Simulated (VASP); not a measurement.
# BaPm (P-6m2) in VASP: convergence with k mesh

Aim: find how far k mesh must go before the results for BaPm settle, at PBE. This setting moves, with any that are tied to it; all else stays.

Program: VASP 6.6.1. These are calculated values, not measurements. Logs are shortened: lines on timing, memory, paths and dates and some standing lists are left out, and cuts for length are marked.

## (1) Starting point

The structure is hexagonal, space group P-6m2 (No. 187). The conventional cell has a = 3.968 Å, b = 3.968 Å, c = 6.523 Å, α = 90.00°, β = 90.00°, γ = 120.00°. Pm (site symmetry -6m2) is surrounded by 6 Pm at 3.97 Å and 6 Ba at 3.99 Å. Around Ba (site symmetry -6m2) lie 6 Ba at 3.97 Å and 6 Pm at 3.99 Å.

The cell comes from a database or a generator and needn't be the stable form of this composition.

## (2) With k mesh 2 × 2 × 1

INCAR

```
ALGO = Normal
EDIFF = 1E-6
ENCUT = 500
GGA = PE
ISIF = 2
ISMEAR = 1
ISPIN = 2
LASPH = T
LCHARG = F
LMAXMIX = 6
LORBIT = 11
LREAL = F
LWAVE = F
MAGMOM = 4 0
NELM = 120
PREC = Accurate
SIGMA = 0.1
```

KPOINTS

```
k-points
0
Gamma
  2 2 1
```

POSCAR

```
BaPm
1.0
    3.9675108916      0.0000000000      0.0000000000
   -1.9837554458      3.4359652219      0.0000000000
    0.0000000000      0.0000000000      6.5226240000
Pm Ba
1 1
Direct
    0.6666666667      0.3333333333      0.0000000000
    0.0000000000      0.0000000000      0.5000000000
```

Potentials or basis: VASP PAW PBE potentials, release 64 (Pm, Ba_sv).

Command:

```
cat potpaw_PBE.64/Pm/POTCAR potpaw_PBE.64/Ba_sv/POTCAR > POTCAR
mpirun -np 1 vasp_std > vasp.out
```

Run time: 28 s. Hardware: 1 thread of Intel Xeon 6975P-C (Granite Rapids), shared host; peak memory 0.23 GiB.

What came out:

| Property | Result |
| --- | --- |
| Free energy | -10.3537 eV |
| Pressure | -3.6 GPa |
| Band gap on the k mesh | none (metal or under the smearing width) |
| Net moment | 5.49 μB per cell |
| Site moments | Pm +4.52; Ba +0.12 μB |
| Valence electrons inside the program's atomic spheres | Pm 12.35; Ba 8.05 |

## (3) With k mesh 3 × 3 × 2

INCAR is that of step 2.

KPOINTS

```
k-points
0
Gamma
  3 3 2
```

POSCAR is that of step 2.

Potentials or basis: VASP PAW PBE potentials, release 64 (Pm, Ba_sv).

Command:

```
cat potpaw_PBE.64/Pm/POTCAR potpaw_PBE.64/Ba_sv/POTCAR > POTCAR
mpirun -np 1 vasp_std > vasp.out
```

Run time: 30 s. Hardware: 1 thread of Intel Xeon 6975P-C (Granite Rapids), shared host; peak memory 0.24 GiB.

Results:

```
Free energy                                           : -9.3926 eV
Pressure                                              : -0.1 GPa
Band gap on the k mesh                                : none (metal or under the smearing width)
Net moment                                            : 5.65 μB per cell
Site moments                                          : Pm +4.69; Ba +0.06 μB
Valence electrons inside the program's atomic spheres : Pm 12.39; Ba 8.04
```

## (4) With k mesh 4 × 4 × 2

INCAR is that of step 3.

KPOINTS

```
k-points
0
Gamma
  4 4 2
```

POSCAR is that of step 3.

Command:

```
cat potpaw_PBE.64/Pm/POTCAR potpaw_PBE.64/Ba_sv/POTCAR > POTCAR
mpirun -np 1 vasp_std > vasp.out
```

Wall time 39 s (1 thread of Intel Xeon 6975P-C (Granite Rapids), shared host); peak memory 0.24 GiB.

What came out:

| Item | Value |
| --- | --- |
| Free energy | -9.3133 eV |
| Pressure | 1.4 GPa |
| Band gap on the k mesh | none (metal or under the smearing width) |
| Net moment | 4.85 μB per cell |
| Site moments | Pm +4.55; Ba -0.05 μB |
| Valence electrons inside the program's atomic spheres | Pm 12.36; Ba 8.02 |

## (5) With k mesh 5 × 5 × 3

INCAR is that of step 4.

KPOINTS

```
k-points
0
Gamma
  5 5 3
```

POSCAR is that of step 4.

Command:

```
cat potpaw_PBE.64/Pm/POTCAR potpaw_PBE.64/Ba_sv/POTCAR > POTCAR
mpirun -np 1 vasp_std > vasp.out
```

It took 41 s on 1 thread of Intel Xeon 6975P-C (Granite Rapids), shared host; peak memory 0.25 GiB.

Results:

| Property | Result |
| --- | --- |
| Free energy | -9.2747 eV |
| Pressure | 1.4 GPa |
| Band gap on the k mesh | none (metal or under the smearing width) |
| Net moment | 5.26 μB per cell |
| Site moments | Pm +4.64; Ba -0.01 μB |
| Valence electrons inside the program's atomic spheres | Pm 12.38; Ba 8.03 |

## (6) With k mesh 6 × 6 × 3

INCAR is that of step 5.

KPOINTS

```
k-points
0
Gamma
  6 6 3
```

POSCAR is that of step 5.

Potentials or basis: VASP PAW PBE potentials, release 64 (Pm, Ba_sv).

Command:

```
cat potpaw_PBE.64/Pm/POTCAR potpaw_PBE.64/Ba_sv/POTCAR > POTCAR
mpirun -np 1 vasp_std > vasp.out
```

Wall time 64 s (1 thread of Intel Xeon 6975P-C (Granite Rapids), shared host); peak memory 0.26 GiB.

Results:

| Quantity | Value |
| --- | --- |
| Free energy | -9.2681 eV |
| Pressure | 1.6 GPa |
| Band gap on the k mesh | none (metal or under the smearing width) |
| Net moment | 5.21 μB per cell |
| Site moments | Pm +4.64; Ba -0.01 μB |
| Valence electrons inside the program's atomic spheres | Pm 12.38; Ba 8.03 |

## (7) With k mesh 7 × 7 × 4

INCAR is that of step 6.

KPOINTS

```
k-points
0
Gamma
  7 7 4
```

POSCAR is that of step 6.

Command:

```
cat potpaw_PBE.64/Pm/POTCAR potpaw_PBE.64/Ba_sv/POTCAR > POTCAR
mpirun -np 1 vasp_std > vasp.out
```

It took 94 s on 1 thread of Intel Xeon 6975P-C (Granite Rapids), shared host; peak memory 0.27 GiB.

What came out:

```yaml
Free_energy: -9.2724 eV
Pressure: 1.4 GPa
Band_gap_on_the_k_mesh: none (metal or under the smearing width)
Net_moment: 5.33 μB per cell
Site_moments: Pm +4.66; Ba +0.01 μB
Valence_electrons_inside_the_program's_atomic_spheres: Pm 12.38; Ba 8.03
```

## (8) With k mesh 9 × 9 × 5

INCAR is that of step 7.

KPOINTS

```
k-points
0
Gamma
  9 9 5
```

POSCAR is that of step 7.

Command:

```
cat potpaw_PBE.64/Pm/POTCAR potpaw_PBE.64/Ba_sv/POTCAR > POTCAR
mpirun -np 1 vasp_std > vasp.out
```

It took 2.1 min on 1 thread of Intel Xeon 6975P-C (Granite Rapids), shared host; peak memory 0.3 GiB.

What came out:

| Item | Value |
| --- | --- |
| Free energy | -9.2761 eV |
| Pressure | 1.2 GPa |
| Band gap on the k mesh | none (metal or under the smearing width) |
| Net moment | 5.46 μB per cell |
| Site moments | Pm +4.67; Ba +0.03 μB |
| Valence electrons inside the program's atomic spheres | Pm 12.38; Ba 8.03 |

## (9) With k mesh 11 × 11 × 6

INCAR is that of step 8.

KPOINTS

```
k-points
0
Gamma
  11 11 6
```

POSCAR is that of step 8.

Potentials or basis: VASP PAW PBE potentials, release 64 (Pm, Ba_sv).

Command:

```
cat potpaw_PBE.64/Pm/POTCAR potpaw_PBE.64/Ba_sv/POTCAR > POTCAR
mpirun -np 1 vasp_std > vasp.out
```

It took 2.8 min on 1 thread of Intel Xeon 6975P-C (Granite Rapids), shared host; peak memory 0.36 GiB.

What came out:

```yaml
Free_energy: -9.2737 eV
Pressure: 1.4 GPa
Band_gap_on_the_k_mesh: none (metal or under the smearing width)
Net_moment: 5.32 μB per cell
Site_moments: Pm +4.65; Ba -0.00 μB
Valence_electrons_inside_the_program's_atomic_spheres: Pm 12.38; Ba 8.03
```

## (10) With k mesh 13 × 13 × 7

INCAR is that of step 9.

KPOINTS

```
k-points
0
Gamma
  13 13 7
```

POSCAR is that of step 9.

Potentials or basis: VASP PAW PBE potentials, release 64 (Pm, Ba_sv).

Command:

```
cat potpaw_PBE.64/Pm/POTCAR potpaw_PBE.64/Ba_sv/POTCAR > POTCAR
mpirun -np 1 vasp_std > vasp.out
```

OUTCAR:

```text
EDIFF = 1E-6
   ENCUT = 500
   GGA = PE
   ISIF = 2
   ISMEAR = 1
   ISPIN = 2
   LASPH = T
   LORBIT = 11
   LREAL = F
   NELM = 120
   PREC = Accurate

 ion  position               nearest neighbor table
   1  0.667  0.333  0.000-   2 3.99   2 3.99   2 3.99   2 3.99   2 3.99   2 3.99
   2  0.000  0.000  0.500-   1 3.99   1 3.99   1 3.99   1 3.99   1 3.99   1 3.99

  LATTYP: Found a hexagonal cell.
 ALAT       =     3.9675108916
 C/A-ratio  =     1.6440090974

  Lattice vectors:

 A1 = (   3.9675108916,   0.0000000000,   0.0000000000)
 A2 = (  -1.9837554458,   3.4359652219,   0.0000000000)
 A3 = (   0.0000000000,   0.0000000000,   6.5226240000)

Analysis of symmetry for initial positions (statically):
=====================================================================
 Subroutine PRICEL returns:
 Original cell was already a primitive cell.

 Routine SETGRP: Setting up the symmetry group for a
 hexagonal supercell.

 Subroutine GETGRP returns: Found 12 space group operations
 (whereof 12 operations were pure point group operations)
 out of a pool of 24 trial point group operations.

The static configuration has the point symmetry D_3h.

Analysis of symmetry for dynamics (positions and initial velocities):
=====================================================================
 Subroutine PRICEL returns:
 Original cell was already a primitive cell.

 Routine SETGRP: Setting up the symmetry group for a
 hexagonal supercell.

 Subroutine GETGRP returns: Found 12 space group operations
 (whereof 12 operations were pure point group operations)
 out of a pool of 24 trial point group operations.

The dynamic configuration has the point symmetry D_3h.

Analysis of structural, dynamic, and magnetic symmetry:
=====================================================================
 Subroutine PRICEL returns:
 Original cell was already a primitive cell.

 Routine SETGRP: Setting up the symmetry group for a
 hexagonal supercell.

 Subroutine GETGRP returns: Found 12 space group operations
 (whereof 12 operations were pure point group operations)
 out of a pool of 24 trial point group operations.

The overall configuration has the point symmetry D_3h.

 Subroutine INISYM returns: Found 12 space group operations
 (whereof 12 operations are pure point group operations),
 and found     1 'primitive' translations

----------------------------------------------------------------------------------------

                                     Primitive cell

[... 101 lines left out ...]
   NELECT =      25.0000    total number of electrons
   NUPDOWN=      -1.0000    fix difference up-down
   EMIN   =  10.00;   EMAX   =-10.00  energy-range for DOS
   EFERMI =   0.00;   METHOD = LEGACY
   ISMEAR =     1;   SIGMA  =   0.10  broadening in eV -4-tet -1-fermi 0-gaus
   EFERMI_NEDOS =   21; number of points for ismear=-14 and -15
   IALGO  =     38    algorithm
   IMIX   =      4    mixing-type and parameters
     AMIX     =   0.40;   BMIX     =  1.00
     AMIX_MAG =   1.60;   BMIX_MAG =  1.00
  volume/ion in A,a.u.               =      44.46       300.02
  Fermi-wavevector in a.u.,A,eV,Ry     =   1.072486  2.026705 15.649787  1.150227
  Thomas-Fermi vector in A             =   2.208258
   LORBIT       =     11    0 simple, 1 ext, 2 COOP (PROOUT), +10 PAW based schemes
   GGA     = PE    functional components
   LHFCALC =     F    Hartree Fock is set to
   AEXX    =    0.0000 exact exchange contribution
   IVDW    =     0    specifies the selected vdW correction
   LEPSILON=     F    determine dielectric tensor
   LRPA    =     F    only Hartree local field effects (RPA)
 spin polarized calculation
 Methfessel and Paxton  Order N= 1 SIGMA  =   0.10
  energy-cutoff  :      500.00
  volume of cell :       88.92
 maximum number of plane-waves:      2280
 NGX is ok and might be reduce to    30
   NGX = 15   NGY = 15   NGZ = 23

 number of electron      24.9999995 magnetization       5.3917917

 Free energy of the ion-electron system (eV)
  ---------------------------------------------------
  ext. energy  EPLUGINS =         0.00000000
  ---------------------------------------------------
  free energy    TOTEN  =        -9.27505482 eV

  energy without entropy =       -9.26755243  energy(sigma->0) =       -9.27255403

 E-fermi :   3.5835     XC(G=0):  -8.6557

 val. band max:        3.5834079335   @ k =   0.3077   0.3077   0.2857
 cond. band min:       3.5846558760   @ k =   0.3846   0.0000   0.2857
 fundamental gap:      0.0012479425
 Fermi energy:         3.5835423611

 spin component 1

 k-point     1 :       0.0000    0.0000    0.0000
  band No.  band energies     occupation
      1     -35.2905      1.00000
      2     -24.7109      1.00000
      3     -15.8034      1.00000
      4     -15.5437      1.00000
      5     -15.5437      1.00000
      6      -9.9821      1.00000
[... 493 lines left out ...]
     17       3.7877     -0.00697
     18       4.4087     -0.00000

 [... further k-points ...]

 spin component 2

 k-point     1 :       0.0000    0.0000    0.0000
  band No.  band energies     occupation
      1     -33.0879      1.00000
      2     -24.7078      1.00000
      3     -14.2407      1.00000
      4     -13.8672      1.00000
      5     -13.8672      1.00000
      6      -9.9147      1.00000
[... 493 lines left out ...]
     17       6.4387      0.00000
     18       6.4870      0.00000

 [... further k-points ...]
[... 5 lines left out ...]
  --------------------------------------------------------------------------------------
  -------------------------------------------------------------------------------------
  Total        0.6670111      0.6670111      0.8951327      0.0000000      0.0000000      0.0000000
  in kB       12.0186150     12.0186150     16.1290487      0.0000000      0.0000000      0.0000000
  external PRESSURE =      13.3887596 kB  Pullay stress =       0.0000000 kB

 VOLUME and BASIS-vectors are now :
 -----------------------------------------------------------------------------
  energy-cutoff  :      500.00
  volume of cell :       88.92
      direct lattice vectors                 reciprocal lattice vectors
     3.967510892  0.000000000  0.000000000     0.252047197  0.145519517  0.000000000
    -1.983755446  3.435965222  0.000000000     0.000000000  0.291039034  0.000000000
     0.000000000  0.000000000  6.522624000     0.000000000  0.000000000  0.153312532

 POSITION                                       TOTAL-FORCE (eV/Angst)
 -----------------------------------------------------------------------------------
      1.98376      1.14532      0.00000         0.000000      0.000000      0.000000
      0.00000      0.00000      3.26131         0.000000     -0.000000      0.000000
 -----------------------------------------------------------------------------------
    total drift:                               -0.000000      0.000000      0.000000

  FREE ENERGIE OF THE ION-ELECTRON SYSTEM (eV)
  ---------------------------------------------------
  free  energy   TOTEN  =        -9.2750548216 eV

  energy  without entropy=       -9.2675524331  energy(sigma->0) =       -9.27255403

 total charge

# of ion       s       p       d       f       tot
--------------------------------------------------
    1        2.047   5.494   0.368   4.472  12.380
    2        2.079   5.510   0.441   0.000   8.029
--------------------------------------------------
tot          4.125  11.003   0.809   4.472  20.409

 magnetization (x)

# of ion       s       p       d       f       tot
--------------------------------------------------
    1       -0.007   0.024   0.181   4.465   4.663
    2       -0.001   0.006   0.004   0.000   0.009
--------------------------------------------------
tot         -0.008   0.031   0.185   4.465   4.673
```

OSZICAR:

```text
N       E                     dE             d eps       ncg     rms          rms(c)
DAV:   1     0.258763303277E+03    0.25876E+03   -0.10207E+04  6048   0.157E+03
DAV:   2     0.254975047242E+02   -0.23327E+03   -0.22579E+03  8176   0.305E+02
[... 16 lines left out ...]
DAV:  19    -0.927494305018E+01   -0.12497E-03   -0.11127E-03  9132   0.134E-01    0.731E-02
DAV:  20    -0.927499142931E+01   -0.48379E-04   -0.64680E-04  9770   0.113E-01    0.107E-01
DAV:  21    -0.927504030306E+01   -0.48874E-04   -0.18117E-04  9664   0.935E-02    0.314E-02
DAV:  22    -0.927505209180E+01   -0.11789E-04   -0.99875E-05  8448   0.295E-02    0.174E-02
DAV:  23    -0.927505488453E+01   -0.27927E-05   -0.45141E-05  8656   0.199E-02    0.947E-03
DAV:  24    -0.927505482156E+01    0.62970E-07   -0.24917E-06  6962   0.108E-02
   1 F= -.92750548E+01 E0= -.92725540E+01  d E =-.750239E-02  mag=     5.3917
```

Wall time 4.7 min (1 thread of Intel Xeon 6975P-C (Granite Rapids), shared host); peak memory 0.4 GiB.

Results:

| Quantity | Value |
| --- | --- |
| Free energy | -9.2751 eV |
| Pressure | 1.3 GPa |
| Band gap on the k mesh | none (metal or under the smearing width) |
| Net moment | 5.39 μB per cell |
| Site moments | Pm +4.66; Ba +0.01 μB |
| Valence electrons inside the program's atomic spheres | Pm 12.38; Ba 8.03 |

## (11) The series at a glance

| k mesh | energy less the tightest run, at zero smearing (meV/atom) | pressure (GPa) | largest site moment (μB) | SCF cycles | CPU time (s) | peak memory (GiB) |
| --- | --- | --- | --- | --- | --- | --- |
| 2 × 2 × 1 | -536.67 | -3.57 | 4.52 | 30 | 27 | 0.23 |
| 3 × 3 × 2 | -59.31 | -0.14 | 4.69 | 23 | 30 | 0.24 |
| 4 × 4 × 2 | -19.42 | 1.37 | 4.55 | 26 | 39 | 0.24 |
| 5 × 5 × 3 | -0.37 | 1.45 | 4.64 | 26 | 40 | 0.25 |
| 6 × 6 × 3 | 3.12 | 1.57 | 4.64 | 27 | 63 | 0.26 |
| 7 × 7 × 4 | 1.42 | 1.37 | 4.66 | 31 | 93 | 0.27 |
| 9 × 9 × 5 | -0.71 | 1.24 | 4.67 | 24 | 120 | 0.3 |
| 11 × 11 × 6 | 0.88 | 1.36 | 4.65 | 24 | 170 | 0.36 |
| 13 × 13 × 7 | 0.00 | 1.34 | 4.66 | 24 | 280 | 0.4 |

Against the tightest run, the energy stays within 1 meV/atom from 9 × 9 × 5 on; the pressure stays within 0.1 GPa from 7 × 7 × 4 on; the largest site moment stays within 0.02 μB from 7 × 7 × 4 on. Meshes of other sizes hit other points, so gaps and Fermi surfaces needn't settle smoothly. The tightest run that finished is the yardstick and may itself not be fully converged.

Caveats: the magnetic or orbital state may not be the lowest; spin-orbit coupling is left out, which moves the levels of the heavy elements; without U or exact exchange the f levels are misplaced, which can close gaps and shift moments and volumes.
